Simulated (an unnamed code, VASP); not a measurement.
# Cross-check of Fe (Iron-alpha) between VASP and the unnamed code

Wanted: the spread between two codes on one cell, functional and k mesh. The cell is taken from a series of VASP runs on this material, whose earlier steps may have relaxed, scaled or displaced it; both programs get it as it stands.

Method: plane waves, with VASP 6.6.1 beside it; relaxation of cell and atoms at PBE with D3(BJ), in the unnamed code.

## (1) Starting point

The structure is cubic, space group Im-3m (No. 229). The conventional cell has a = 2.799 Å, b = 2.799 Å, c = 2.799 Å, α = 90.00°, β = 90.00°, γ = 90.00°. Nearest to Fe lie 8 Fe at 2.42 Å.

## (2) VASP: relaxation of cell and atoms, PBE with D3(BJ)

The relaxed volume is the usual yardstick between codes: its relative difference is about their pressure difference at one cell divided by the bulk modulus.

Lines of VASP's logs that name or quote its potential files are left out.

INCAR reads:

```
SYSTEM = Fe
PREC = Accurate
ENCUT = 400
EDIFF = 1E-06
NELM = 100
ISMEAR = 1
SIGMA = 0.2
LREAL = .FALSE.
ALGO = Normal
GGA = PE
IVDW = 12
NBANDS = 12
ISPIN = 2
MAGMOM = 2.25
LASPH = .TRUE.
LMAXMIX = 4
LORBIT = 11
LWAVE = .FALSE.
LCHARG = .FALSE.
KPAR = 4
IBRION = 2
NSW = 60
ISIF = 3
EDIFFG = -0.01
```

POSCAR reads:

```
Fe
1.0
   -1.3993069448      1.3993069448      1.3993069448
    1.3993069448     -1.3993069448      1.3993069448
    1.3993069448      1.3993069448     -1.3993069448
Fe
1
Direct
    0.0000000000      0.0000000000      0.0000000000
```

KPOINTS reads:

```
Automatic mesh
0
Gamma
10 10 10
0 0 0
```

PAW data sets: Fe (PBE family, release 64).

Started as:

```bash
> mpirun -np 4 vasp_std
```

Numbers of over 12 decimals in the logs are rounded to 6 here.

Log:

```text
[banner, memory and clock lines left out]
running    4 mpi-ranks, on    1 nodes
 distrk:  each k-point on    1 cores,    4 groups
 distr:  one band on    1 cores,    1 groups

 POSCAR found type information on POSCAR Fe
 POSCAR found :  1 types and       1 ions
 LDA part: xc-table for (Slater+PW92), standard interpolation
 POSCAR, INCAR and KPOINTS ok, starting setup
 FFT: planning ... GRIDC
 FFT: planning ... GRID_SOFT
 FFT: planning ... GRID
 WAVECAR not read
 entering main loop
       N       E                     dE             d eps       ncg     rms          rms(c)
DAV:   1     0.152289524262E+02    0.15229E+02   -0.34058E+03  2560   0.674E+02
DAV:   2    -0.869656895843E+01   -0.23926E+02   -0.22163E+02  2344   0.115E+02
DAV:   3    -0.925340758364E+01   -0.55684E+00   -0.54560E+00  2616   0.201E+01
DAV:   4    -0.925530894224E+01   -0.19014E-02   -0.19011E-02  2528   0.104E+00
DAV:   5    -0.925531952016E+01   -0.10578E-04   -0.10578E-04  2604   0.816E-02    0.118E+01
DAV:   6    -0.830033141420E+01    0.95499E+00   -0.10183E+01  2532   0.423E+01    0.491E+00
DAV:   7    -0.825255441950E+01    0.47777E-01   -0.53594E-01  2584   0.944E+00    0.315E+00
DAV:   8    -0.824982025132E+01    0.27342E-02   -0.94738E-03  2780   0.712E-01    0.154E+00
DAV:   9    -0.824102350212E+01    0.87967E-02   -0.11828E-02  2936   0.783E-01    0.592E-01
DAV:  10    -0.824277215400E+01   -0.17487E-02   -0.11093E-03  2620   0.295E-01    0.249E-01
DAV:  11    -0.824289644780E+01   -0.12429E-03   -0.16221E-03  2560   0.316E-01    0.848E-02
DAV:  12    -0.824294855188E+01   -0.52104E-04   -0.43223E-05  2692   0.540E-02    0.514E-02
DAV:  13    -0.824296344329E+01   -0.14891E-04   -0.17383E-05  2636   0.368E-02    0.726E-03
DAV:  14    -0.824296439397E+01   -0.95068E-06   -0.84005E-07  1340   0.121E-02
   1 F= -.86140185E+01 E0= -.86137517E+01  d E =-.861402E+01  mag=     2.1299
 curvature:   0.00 expect dE= 0.000E+00 dE for cont linesearch  0.000E+00
 trial: gam= 0.00000 g(F)=  0.249E-63 g(S)=  0.499E-03 ort = 0.000E+00 (trialstep = 0.100E+01)
 search vector abs. value=  0.499E-03
 bond charge predicted
       N       E                     dE             d eps       ncg     rms          rms(c)
DAV:   1    -0.825135386956E+01   -0.83904E-02   -0.10078E-01  2472   0.474E+00    0.652E-01
DAV:   2    -0.824657654348E+01    0.47773E-02   -0.43253E-02  2528   0.250E+00    0.560E-01
DAV:   3    -0.824623095838E+01    0.34559E-03   -0.18162E-03  2592   0.556E-01    0.244E-01
DAV:   4    -0.824617240278E+01    0.58556E-04   -0.23622E-05  2564   0.664E-02    0.571E-02
DAV:   5    -0.824612218889E+01    0.50214E-04   -0.58083E-05  2488   0.577E-02    0.102E-02
DAV:   6    -0.824612339706E+01   -0.12082E-05   -0.98161E-07  1872   0.105E-02    0.547E-03
DAV:   7    -0.824612395829E+01   -0.56123E-06   -0.10803E-07  1144   0.335E-03
   2 F= -.86139277E+01 E0= -.86137462E+01  d E =0.908594E-04  mag=     2.1305
 trial-energy change:    0.000091  1 .order    0.000094   -0.000499    0.000687
 step:   0.4208(harm=  0.4208)  dis= 0.00000  next Energy=    -8.614124 (dE=-0.105E-03)
 bond charge predicted
       N       E                     dE             d eps       ncg     rms          rms(c)
DAV:   1    -0.824615926036E+01   -0.35863E-04   -0.33600E-02  2480   0.272E+00    0.370E-01
DAV:   2    -0.824457410160E+01    0.15852E-02   -0.13402E-02  2528   0.141E+00    0.306E-01
DAV:   3    -0.824447643493E+01    0.97667E-04   -0.46547E-04  2592   0.283E-01    0.141E-01
DAV:   4    -0.824445915389E+01    0.17281E-04   -0.64705E-06  2540   0.329E-02    0.312E-02
DAV:   5    -0.824444481899E+01    0.14335E-04   -0.19730E-05  2504   0.314E-02    0.559E-03
DAV:   6    -0.824444462373E+01    0.19527E-06   -0.26948E-07  1308   0.535E-03
   3 F= -.86141272E+01 E0= -.86138985E+01  d E =-.108687E-03  mag=     2.1303
 curvature:  -0.21 expect dE=-0.202E-07 dE for cont linesearch -0.202E-07
 trial: gam= 0.00000 g(F)=  0.176E-63 g(S)=  0.960E-07 ort =-0.692E-05 (trialstep = 0.884E+00)
 search vector abs. value=  0.961E-07
 reached required accuracy - stopping structural energy minimisation
```

From OUTCAR (step 2):

```text
ion  position               nearest neighbor table
   1  0.000  0.000  0.000-

  LATTYP: Found a body centered cubic cell.
 ALAT       =     2.7986138896

 Subroutine GETGRP returns: Found 48 space group operations
 (whereof 48 operations were pure point group operations)

The static configuration has the point symmetry O_h .

 Found     47 irreducible k-points:

   k-points           NKPTS =     47   k-points in BZ     NKDIM =     47   number of bands    NBANDS=     12

   dimension x,y,z NGX =    16 NGY =   16 NGZ =   16
   dimension x,y,z NGXF=    32 NGYF=   32 NGZF=   32

   ENCUT  =  400.0 eV  29.40 Ry    5.42 a.u.   3.95  3.95  3.95*2*pi/ulx,y,z

   NELECT =       8.0000    total number of electrons

 k-points in reciprocal lattice and weights: Automatic mesh
   0.00000000  0.00000000  0.00000000       0.001
   0.10000000  0.00000000  0.00000000       0.012
   0.20000000  0.00000000  0.00000000       0.012
   0.30000000  0.00000000  0.00000000       0.012
   0.40000000  0.00000000  0.00000000       0.012
   0.50000000  0.00000000  0.00000000       0.006
   0.10000000  0.10000000  0.00000000       0.024
   0.20000000  0.10000000  0.00000000       0.048
   0.30000000  0.10000000 -0.00000000       0.048
[...]
0.50000000  0.50000000  0.40000000       0.012
   0.50000000  0.50000000  0.50000000       0.001

 Edisp (eV)   -0.36780

 average (electrostatic) potential at core
       1 -43.0408

 E-fermi :   6.2123

 spin component 1
 k-point     1 :       0.0000    0.0000    0.0000
  band No.  band energies     occupation
    ...
      2       3.7942      1.00000
      3       3.7942      1.00000
      4       3.7942      1.00000
      5       5.0742      1.00000
      6       5.0742      1.00000
      7      31.5170      0.00000
      8      31.5170      0.00000
      9      31.5170      0.00000
     10      36.8167      0.00000
     11      36.8167      0.00000
    ...

 k-point     2 :       0.1000    0.0000    0.0000
  band No.  band energies     occupation
    ...
      2       3.6780      1.00000
      3       3.7788      1.00000
      4       4.0248      1.00000
      5       4.9689      1.00000
      6       5.0843      1.00000
      7      29.1595      0.00000
      8      30.8622      0.00000
      9      31.2776      0.00000
     10      35.8749      0.00000
     11      35.8982      0.00000
    ...

 k-point     3 :       0.2000    0.0000    0.0000
  band No.  band energies     occupation
    ...
      2       3.3822      1.00000
      3       3.6711      1.00000
      4       4.6599      1.00000
      5       4.8694      1.00000
      6       5.1198      1.00000
      7      24.7212      0.00000
      8      28.8657      0.00000
      9      30.8244      0.00000
     10      32.4883      0.00000
     11      34.7400      0.00000
    ...

 k-point     4 :       0.3000    0.0000    0.0000
  band No.  band energies     occupation
    ...
      2       3.0316      1.00000
      3       3.8375      1.00000
      4       4.9872      1.00000
      5       5.1817      1.00000
      6       5.5204      1.00001
      7      20.0260      0.00000
      8      26.7666      0.00000
      9      29.6272      0.00000
     10      30.4486      0.00000
     11      34.1300      0.00000
    ...

 k-point     5 :       0.4000    0.0000    0.0000
  band No.  band energies     occupation
      1       1.0451      1.00000
      2       2.7591      1.00000
      3       4.9719      1.00000
      4       5.2474      1.00000
      5       5.4840      1.00000
      6       6.2962      0.17718
      7      15.8894      0.00000
      8      25.3267      0.00000
      9      27.6380      0.00000
     10      30.2257      0.00000
    ...

 k-point     6 :       0.5000    0.0000    0.0000
  band No.  band energies     occupation
      1       1.0679      1.00000
      2       2.6577      1.00000
      3       5.1457      1.00000
      4       5.2768      1.00000
      5       6.6166     -0.00745
      6       6.6863     -0.00203
      7      13.8207      0.00000
      8      24.8197      0.00000
      9      26.9112      0.00000
    ...

 Edisp (eV)   -0.36968

  Total      -0.00081    -0.00081    -0.00081     0.00000     0.00000     0.00000
  in kB      -0.11865    -0.11865    -0.11865     0.00000     0.00000     0.00000
  external pressure =       -0.12 kB  Pullay stress =        0.00 kB

  energy-cutoff  :      400.00
  volume of cell :       11.00
      direct lattice vectors                 reciprocal lattice vectors
    -1.400974909  1.400974909  1.400974909     0.000000000  0.356894329  0.356894329
     1.400974909 -1.400974909  1.400974909     0.356894329  0.000000000  0.356894329
     1.400974909  1.400974909 -1.400974909     0.356894329  0.356894329  0.000000000

 POSITION                                       TOTAL-FORCE (eV/Angst)
 -----------------------------------------------------------------------------------
      0.00000      0.00000      0.00000         0.000000     -0.000000      0.000000
 -----------------------------------------------------------------------------------
    total drift:                               -0.000000      0.000000      0.000000

  FREE ENERGIE OF THE ION-ELECTRON SYSTEM (eV)
  ---------------------------------------------------
  free  energy   TOTEN  =        -8.6141272154 eV

  energy  without entropy=       -8.6134411865  energy(sigma->0) =       -8.61389854

 reached required accuracy - stopping structural energy minimisation

 total charge
# of ion       s       p       d       tot
------------------------------------------
    1        0.500   0.574   6.262   7.336

 magnetization (x)
# of ion       s       p       d       tot
------------------------------------------
    1       -0.015  -0.064   2.204   2.125

[... 6 further parts left out ...]
```

Dispersion corrections of this kind ignore metallic screening and tend to overbind metals.

(Part 1 of 2 ends here.)

[Lines on the potential files, build, host, timing and source positions are cut from VASP's logs without a mark.]

[Logs are printed without paths, hosts, clocks, repeated set-up lines and the standing remarks that a program may print on its own settings, such as how far it seeks lower states.]

[Hosts, paths, dates, database ids (printed as entryN), source tags and the programs' standing remarks are cut or masked in the printed files.]
